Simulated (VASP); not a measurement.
# Ba2YbNbO6 (Fm-3m) in VASP: notebook

Runs on Ba2YbNbO6. Level: r2SCAN. Tasks: single point.

All numbers are computed with VASP 6.6.1; they aren't measurements. Logs are shortened: lines on timing, memory, paths and dates and some standing lists are left out, and cuts for length are marked.

### 1 The cell of the first run

The structure is cubic, space group Fm-3m (No. 225). The conventional cell has a = 8.576 Å, b = 8.576 Å, c = 8.576 Å, α = 90.00°, β = 90.00°, γ = 90.00°. Within 4.0 Å of Ba (site symmetry -43m) lie 12 O at 3.03 Å and 4 Yb at 3.71 Å and 4 Nb at 3.71 Å. Within 3.0 Å of Yb (site symmetry m-3m) lie 6 O at 2.27 Å. Nb (site symmetry m-3m) has 6 O at 2.02 Å within 2.7 Å. Within 2.7 Å of O (site symmetry 4mm) lie 1 Nb at 2.02 Å and 1 Yb at 2.27 Å.

### 2 Single point, r2SCAN

POSCAR reads:

```
Ba2YbNbO6
1.0
    0.0000000000      4.2882000000      4.2882000000
    4.2882000000      0.0000000000      4.2882000000
    4.2882000000      4.2882000000      0.0000000000
Ba Yb Nb O
2 1 1 6
Direct
    0.2500000000      0.2500000000      0.2500000000
    0.7500000000      0.7500000000      0.7500000000
    0.5000000000      0.5000000000      0.5000000000
    0.0000000000      0.0000000000      0.0000000000
    0.7650000000      0.7650000000      0.2350000000
    0.7650000000      0.2350000000      0.7650000000
    0.2350000000      0.7650000000      0.2350000000
    0.7650000000      0.2350000000      0.2350000000
    0.2350000000      0.2350000000      0.7650000000
    0.2350000000      0.7650000000      0.7650000000
```

INCAR.step1 reads:

```
SYSTEM = Ba2YbNbO6
PREC = Accurate
ENCUT = 520
ISMEAR = 0
SIGMA = 0.1
LREAL = .FALSE.
LASPH = .TRUE.
NELM = 60
NBANDS = 58
GGA = PE
ALGO = Normal
EDIFF = 1E-4
LWAVE = .TRUE.
LCHARG = .FALSE.
```

INCAR.step2 reads:

```
SYSTEM = Ba2YbNbO6
PREC = Accurate
ENCUT = 520
EDIFF = 1E-6
ISMEAR = 0
SIGMA = 0.1
LREAL = .FALSE.
LASPH = .TRUE.
NELM = 60
ALGO = Normal
ISIF = 2
LWAVE = .FALSE.
LCHARG = .TRUE.
METAGGA = R2SCAN
LMIXTAU = .TRUE.
LELF = .TRUE.
LVHAR = .TRUE.
NBANDS = 58
ISTART = 1
```

KPOINTS reads:

```
regular mesh
0
G
  5 5 5
  0 0 0
```

Potentials or basis: VASP PAW PBE potentials, release 64 (Ba_sv, Yb, Nb_sv, O).

Launch:

```bash
cat potpaw_PBE.64/Ba_sv/POTCAR potpaw_PBE.64/Yb/POTCAR potpaw_PBE.64/Nb_sv/POTCAR potpaw_PBE.64/O/POTCAR > POTCAR
cp INCAR.step1 INCAR
mpirun -np 1 vasp_std > vasp.out
cp INCAR.step2 INCAR
mpirun -np 1 vasp_std > vasp.out
```

OUTCAR:

```text
SYSTEM = Ba2YbNbO6
   PREC = Accurate
   ENCUT = 520
   EDIFF = 1E-6
   ISMEAR = 0
   LREAL = .FALSE.
   LASPH = .TRUE.
   NELM = 60
   ISIF = 2
   METAGGA = R2SCAN
   ISTART = 1

 ion  position               nearest neighbor table
   1  0.250  0.250  0.250-   5 3.03   6 3.03   8 3.03   5 3.03   7 3.03  10 3.03   6 3.03   9 3.03
                            10 3.03   7 3.03   8 3.03   9 3.03   3 3.71   4 3.71   4 3.71   4 3.71
   2  0.750  0.750  0.750-   5 3.03   6 3.03  10 3.03   5 3.03   7 3.03   8 3.03   6 3.03   8 3.03
                             9 3.03   7 3.03   9 3.03  10 3.03   4 3.71   3 3.71   3 3.71   4 3.71
   3  0.500  0.500  0.500-   5 2.27   6 2.27   7 2.27   8 2.27   9 2.27  10 2.27   1 3.71   1 3.71
                             1 3.71   2 3.71   1 3.71   2 3.71   2 3.71   2 3.71
   4  0.000  0.000  0.000-   5 2.02   6 2.02   7 2.02   8 2.02   9 2.02  10 2.02   2 3.71   2 3.71
                             1 3.71   2 3.71   2 3.71   1 3.71   1 3.71   1 3.71
   5  0.765  0.765  0.235-   4 2.02   3 2.27   2 3.03   2 3.03   1 3.03   1 3.03
   6  0.765  0.235  0.765-   4 2.02   3 2.27   2 3.03   2 3.03   1 3.03   1 3.03
   7  0.235  0.765  0.235-   4 2.02   3 2.27   1 3.03   2 3.03   2 3.03   1 3.03
   8  0.765  0.235  0.235-   4 2.02   3 2.27   1 3.03   2 3.03   2 3.03   1 3.03
   9  0.235  0.235  0.765-   4 2.02   3 2.27   1 3.03   2 3.03   2 3.03   1 3.03
  10  0.235  0.765  0.765-   4 2.02   3 2.27   2 3.03   2 3.03   1 3.03   1 3.03

  LATTYP: Found a face centered cubic cell.
 ALAT       =     8.5764000000

  Lattice vectors:

 A1 = (   0.0000000000,   4.2882000000,   4.2882000000)
 A2 = (   4.2882000000,   0.0000000000,   4.2882000000)
 A3 = (   4.2882000000,   4.2882000000,   0.0000000000)

Analysis of symmetry for initial positions (statically):
=====================================================================
 Subroutine PRICEL returns:
 Original cell was already a primitive cell.

 Routine SETGRP: Setting up the symmetry group for a
 face centered cubic supercell.

 Subroutine GETGRP returns: Found 48 space group operations
 (whereof 48 operations were pure point group operations)
 out of a pool of 48 trial point group operations.

The static configuration has the point symmetry O_h .

Analysis of symmetry for dynamics (positions and initial velocities):
=====================================================================
 Subroutine PRICEL returns:
 Original cell was already a primitive cell.

 Routine SETGRP: Setting up the symmetry group for a
 face centered cubic supercell.

 Subroutine GETGRP returns: Found 48 space group operations
 (whereof 48 operations were pure point group operations)
 out of a pool of 48 trial point group operations.

The dynamic configuration has the point symmetry O_h .

 Subroutine INISYM returns: Found 48 space group operations
 (whereof 48 operations are pure point group operations),
 and found     1 'primitive' translations

----------------------------------------------------------------------------------------

                                     Primitive cell

  volume of cell :     157.7085

  direct lattice vectors                    reciprocal lattice vectors
     0.000000000  4.288200000  4.288200000    -0.116599039  0.116599039  0.116599039
     4.288200000  0.000000000  4.288200000     0.116599039 -0.116599039  0.116599039
     4.288200000  4.288200000  0.000000000     0.116599039  0.116599039 -0.116599039

  length of vectors
     6.064430598  6.064430598  6.064430598     0.201955460  0.201955460  0.201955460

  position of ions in fractional coordinates (direct lattice)
     0.250000000  0.250000000  0.250000000
     0.750000000  0.750000000  0.750000000
     0.500000000  0.500000000  0.500000000
     0.000000000  0.000000000  0.000000000
     0.765000000  0.765000000  0.235000000
     0.765000000  0.235000000  0.765000000
     0.235000000  0.765000000  0.235000000
     0.765000000  0.235000000  0.235000000
     0.235000000  0.235000000  0.765000000
     0.235000000  0.765000000  0.765000000

  ion indices of the primitive-cell ions
   primitive index   ion index
                 1           1
                 2           2
                 3           3
                 4           4
                 5           5
                 6           6
                 7           7
                 8           8
                 9           9
                10          10

----------------------------------------------------------------------------------------

 KPOINTS: regular mesh

Automatic generation of k-mesh.
 Grid dimensions read from file:
 generate k-points for:    5    5    5

 Generating k-lattice:

  Cartesian coordinates                     Fractional coordinates (reciprocal lattice)
    -0.023319808  0.023319808  0.023319808     0.200000000  0.000000000  0.000000000
     0.023319808 -0.023319808  0.023319808     0.000000000  0.200000000  0.000000000
     0.023319808  0.023319808 -0.023319808     0.000000000  0.000000000  0.200000000

  Length of vectors
     0.040391092  0.040391092  0.040391092

  Shift w.r.t. Gamma in fractional coordinates (k-lattice)
     0.000000000  0.000000000  0.000000000

 Subroutine IBZKPT returns following result:
 ===========================================

 Found     10 irreducible k-points:

 Following reciprocal coordinates:
            Coordinates               Weight
  0.000000  0.000000  0.000000      1.000000
  0.200000  0.000000  0.000000      8.000000
  0.400000  0.000000  0.000000      8.000000
  0.200000  0.200000  0.000000      6.000000
  0.400000  0.200000  0.000000     24.000000
 -0.400000  0.200000  0.000000     24.000000
 -0.200000  0.200000  0.000000     12.000000
  0.400000  0.400000  0.000000      6.000000
 -0.400000  0.400000  0.000000     12.000000
 -0.400000  0.400000  0.200000     24.000000
   k-points           NKPTS =     10   k-points in BZ     NKDIM =     10   number of bands    NBANDS=     58
   number of dos      NEDOS =    301   number of ions     NIONS =     10
   total plane-waves  NPLWV = 110592
   dimension x,y,z NGX =    48 NGY =   48 NGZ =   48
   dimension x,y,z NGXF=    96 NGYF=   96 NGZF=   96
   ions per type =               2   1   1   6
   NGX,Y,Z   is equivalent  to a cutoff of  13.16, 13.16, 13.16 a.u.
   NGXF,Y,Z  is equivalent  to a cutoff of  26.32, 26.32, 26.32 a.u.
 SYSTEM =  Ba2YbNbO6
   PREC   = accura    normal or accurate (medium, high low for compatibility)
   ISTART =      1    job   : 0-new  1-cont  2-samecut
   ICHARG =      0    charge: 1-file 2-atom 10-const
   ISPIN  =      1    spin polarized calculation?
   LNONCOLLINEAR =      F non collinear calculations
   LSORBIT =      F    spin-orbit coupling
   LASPH  =      T    aspherical Exc in radial PAW
   ENCUT  =  520.0 eV  38.22 Ry    6.18 a.u.  11.28 11.28 11.28*2*pi/ulx,y,z
   NELM   =     60;   NELMIN=  2; NELMDL=  0     # of ELM steps
   EDIFF  = 0.1E-05   stopping-criterion for ELM
   LREAL  =      F    real-space projection
   EDIFFG = 0.1E-04   stopping-criterion for IOM
   NSW    =      0    number of steps for IOM
   IBRION =     -1    ionic relax: 0-MD 1-quasi-New 2-CG
   NFREE  =      0    steps in history (QN), initial steepest desc. (CG)
   ISIF   =      2    stress and relaxation
   ISYM   =      2    0-nonsym 1-usesym 2-fastsym
   POTIM  = 0.5000    time-step for ionic-motion
   TEBEG  =    0.0;   TEEND  =   0.0 temperature during run
   PSTRESS=    0.0 pullay stress
   NELECT =      93.0000    total number of electrons
   NUPDOWN=      -1.0000    fix difference up-down
   EMIN   =  10.00;   EMAX   =-10.00  energy-range for DOS
   EFERMI =   0.00;   METHOD = LEGACY
   ISMEAR =     0;   SIGMA  =   0.10  broadening in eV -4-tet -1-fermi 0-gaus
   EFERMI_NEDOS =   21; number of points for ismear=-14 and -15
   IALGO  =     38    algorithm
   IMIX   =      4    mixing-type and parameters
     AMIX     =   0.40;   BMIX     =  1.00
     AMIX_MAG =   1.60;   BMIX_MAG =  1.00
  volume/ion in A,a.u.               =      15.77       106.43
  Fermi-wavevector in a.u.,A,eV,Ry     =   1.372832  2.594277 25.642467  1.884668
  Thomas-Fermi vector in A             =   2.498404
   LORBIT       =      0    0 simple, 1 ext, 2 COOP (PROOUT), +10 PAW based schemes
   METAGGA = R2SCAN    functional components
   LHFCALC =     F    Hartree Fock is set to
   AEXX    =    0.0000 exact exchange contribution
   IVDW    =     0    specifies the selected vdW correction
   LEPSILON=     F    determine dielectric tensor
   LRPA    =     F    only Hartree local field effects (RPA)
 non-spin polarized calculation
 Gauss-broadening in eV      SIGMA  =   0.10
  energy-cutoff  :      520.00
  volume of cell :      157.71
 maximum number of plane-waves:      4279
 NGX is ok and might be reduce to    48
   NGX = 23   NGY = 23   NGZ = 23

 number of electron      93.0000016 magnetization

 Free energy of the ion-electron system (eV)
  ---------------------------------------------------
  ext. energy  EPLUGINS =         0.00000000
  ---------------------------------------------------
  free energy    TOTEN  =      -181.33097674 eV

  energy without entropy =     -181.25736603  energy(sigma->0) =     -181.29417138

 E-fermi :   2.5287     XC(G=0): -11.1422

 val. band max:        2.5221974908   @ k =   0.2000   0.0000   0.0000
 cond. band min:       2.5341891013   @ k =  -0.2000   0.2000   0.0000
 fundamental gap:      0.0119916104
 Fermi energy:         2.5286650867

 k-point     1 :       0.0000    0.0000    0.0000
  band No.  band energies     occupation
      1     -54.2138      2.00000
      2     -49.5479      2.00000
      3     -29.5933      2.00000
      4     -29.5933      2.00000
      5     -29.5933      2.00000
      6     -24.2398      2.00000
[... 50 lines left out ...]
     57       9.4091      0.00000
     58       9.4091      0.00000

 k-point     2 :       0.2000    0.0000    0.0000
  band No.  band energies     occupation
      1     -54.2138      2.00000
      2     -49.5479      2.00000
      3     -29.5936      2.00000
      4     -29.5933      2.00000
      5     -29.5933      2.00000
      6     -24.2296      2.00000
[... 50 lines left out ...]
     57       9.4555      0.00000
     58       9.4735      0.00000

 k-point     3 :       0.4000    0.0000    0.0000
  band No.  band energies     occupation
      1     -54.2138      2.00000
      2     -49.5479      2.00000
      3     -29.5941      2.00000
      4     -29.5932      2.00000
      5     -29.5932      2.00000
      6     -24.2039      2.00000
[... 362 lines left out ...]
      3     -29.5943      2.00000
      4     -29.5937      2.00000
      5     -29.5934      2.00000
      6     -24.1971      2.00000
[... 50 lines left out ...]
     57       9.8280      0.00000
     58      10.1647      0.00000

 k-point    10 :      -0.4000    0.4000    0.2000
  band No.  band energies     occupation
      1     -54.2138      2.00000
      2     -49.5479      2.00000
      3     -29.5941      2.00000
      4     -29.5938      2.00000
      5     -29.5934      2.00000
      6     -24.1954      2.00000
[... 50 lines left out ...]
     57       9.7352      0.00000
     58       9.7729      0.00000

------------------------ aborting loop because EDIFF is reached ----------------------------------------

  FORCE on cell =-STRESS in cart. coord.  units (eV):
  Direction    XX          YY          ZZ          XY          YZ          ZX
  --------------------------------------------------------------------------------------
  -------------------------------------------------------------------------------------
  Total       -6.3226223     -6.3226223     -6.3226223      0.0000000     -0.0000000      0.0000000
  in kB      -64.2321896    -64.2321896    -64.2321896      0.0000000     -0.0000000      0.0000000
  external PRESSURE =     -64.2321896 kB  Pullay stress =       0.0000000 kB

 VOLUME and BASIS-vectors are now :
 -----------------------------------------------------------------------------
  energy-cutoff  :      520.00
  volume of cell :      157.71
      direct lattice vectors                 reciprocal lattice vectors
     0.000000000  4.288200000  4.288200000    -0.116599039  0.116599039  0.116599039
     4.288200000  0.000000000  4.288200000     0.116599039 -0.116599039  0.116599039
     4.288200000  4.288200000  0.000000000     0.116599039  0.116599039 -0.116599039

 POSITION                                       TOTAL-FORCE (eV/Angst)
 -----------------------------------------------------------------------------------
      2.14410      2.14410      2.14410        -0.000000      0.000000     -0.000000
      6.43230      6.43230      6.43230        -0.000000     -0.000000      0.000000
      4.28820      4.28820      4.28820        -0.000000     -0.000000     -0.000000
      0.00000      0.00000      0.00000        -0.000000      0.000000      0.000000
      4.28820      4.28820      6.56095        -0.000000      0.000000     -0.149068
      4.28820      6.56095      4.28820        -0.000000     -0.149068      0.000000
      4.28820      2.01545      4.28820        -0.000000      0.149068      0.000000
      2.01545      4.28820      4.28820         0.149068      0.000000      0.000000
      4.28820      4.28820      2.01545        -0.000000      0.000000      0.149068
      6.56095      4.28820      4.28820        -0.149068      0.000000      0.000000
 -----------------------------------------------------------------------------------
    total drift:                               -0.000000     -0.000000     -0.000000

  FREE ENERGIE OF THE ION-ELECTRON SYSTEM (eV)
  ---------------------------------------------------
  free  energy   TOTEN  =      -181.3309767395 eV

  energy  without entropy=     -181.2573660274  energy(sigma->0) =     -181.29417138
```

Wall time 12 min (1 thread of AMD EPYC 7R13 (Zen 3), shared host); peak memory 0.4 GiB.

What came out:

```yaml
Free_energy: -181.3310 eV
Pressure: -6.4 GPa
Largest_force: 0.149 eV/Å
Band_gap_on_the_k_mesh: zero (an odd number of electrons rules out a gap without spin polarisation)
```

Forces on the atoms (eV/Å):
```
Ba   0.000  0.000  0.000
Ba   0.000  0.000  0.000
Yb   0.000  0.000  0.000
Nb   0.000  0.000  0.000
O    0.000  0.000 -0.149
O    0.000 -0.149  0.000
O    0.000  0.149  0.000
O    0.149  0.000  0.000
O    0.000  0.000  0.149
O   -0.149  0.000  0.000
```

Caveat: the cell stands under tension; the PAW data sets were made with another functional, which shifts forces and pressure a little; spin-orbit coupling is left out, which moves the levels of the heavy elements; an odd number of electrons without spin polarisation forces a metal; a magnetic or distorted state may lie lower. With open d or f shells a metallic result of r2SCAN can be an artefact of self-interaction; +U or a hybrid may open a gap.

### 3 Single point, r2SCAN

POSCAR is that of step 2.

INCAR.step1 reads:

```
  ALGO = Normal
  EDIFF = 1E-4
  ENCUT = 520
  GGA = PE
  ISMEAR = 0
  LASPH = T
  LCHARG = F
  LREAL = F
  LWAVE = T
  NBANDS = 58
  NELM = 100
  PREC = Accurate
  SIGMA = 0.1
```

INCAR.step2 reads:

```
  ALGO = Normal
  EDIFF = 1E-6
  ENCUT = 520
  ISIF = 2
  ISMEAR = 0
  ISTART = 1
  LASPH = T
  LCHARG = F
  LMIXTAU = T
  LREAL = F
  LWAVE = F
  METAGGA = R2SCAN
  NBANDS = 58
  NELM = 100
  PREC = Accurate
  SIGMA = 0.1
```

KPOINTS reads:

```
k-points
0
Gamma
  5 5 5
```

Potentials or basis: VASP PAW PBE potentials, release 64 (Ba_sv, Yb, Nb_sv, O).

Launch:

```bash
cat potpaw_PBE.64/Ba_sv/POTCAR potpaw_PBE.64/Yb/POTCAR potpaw_PBE.64/Nb_sv/POTCAR potpaw_PBE.64/O/POTCAR > POTCAR
cp INCAR.step1 INCAR
mpirun -np 1 vasp_std > vasp.out
cp INCAR.step2 INCAR
mpirun -np 1 vasp_std > vasp.out
```

Wall time 12 min (1 thread of AMD EPYC 7R13 (Zen 3), shared host); peak memory 0.4 GiB.

Results (log left out):

* Free energy: -181.3310 eV
* Pressure: -6.4 GPa
* Largest force: 0.149 eV/Å
* Band gap on the k mesh: zero (an odd number of electrons rules out a gap without spin polarisation)

Forces on the atoms (eV/Å):
```
Ba   0.000  0.000  0.000
Ba   0.000  0.000  0.000
Yb   0.000  0.000  0.000
Nb   0.000  0.000  0.000
O    0.000  0.000 -0.149
O    0.000 -0.149  0.000
O    0.000  0.149  0.000
O    0.149  0.000  0.000
O    0.000  0.000  0.149
O   -0.149  0.000  0.000
```

Levels at points of the mesh, in eV from the Fermi level:
| k point | band 44 | band 45 | band 46 | band 47 | band 48 | band 49 | band 50 | band 51 |
| --- | --- | --- | --- | --- | --- | --- | --- | --- |
| (0.00, 0.00, 0.00) | -0.20 | 0.07 | 0.07 | 0.07 | 3.09 | 3.09 | 3.09 | 4.57 |

Caveat: the cell stands under tension; the PAW data sets were made with another functional, which shifts forces and pressure a little; spin-orbit coupling is left out, which moves the levels of the heavy elements; an odd number of electrons without spin polarisation forces a metal; a magnetic or distorted state may lie lower. With open d or f shells a metallic result of r2SCAN can be an artefact of self-interaction; +U or a hybrid may open a gap.
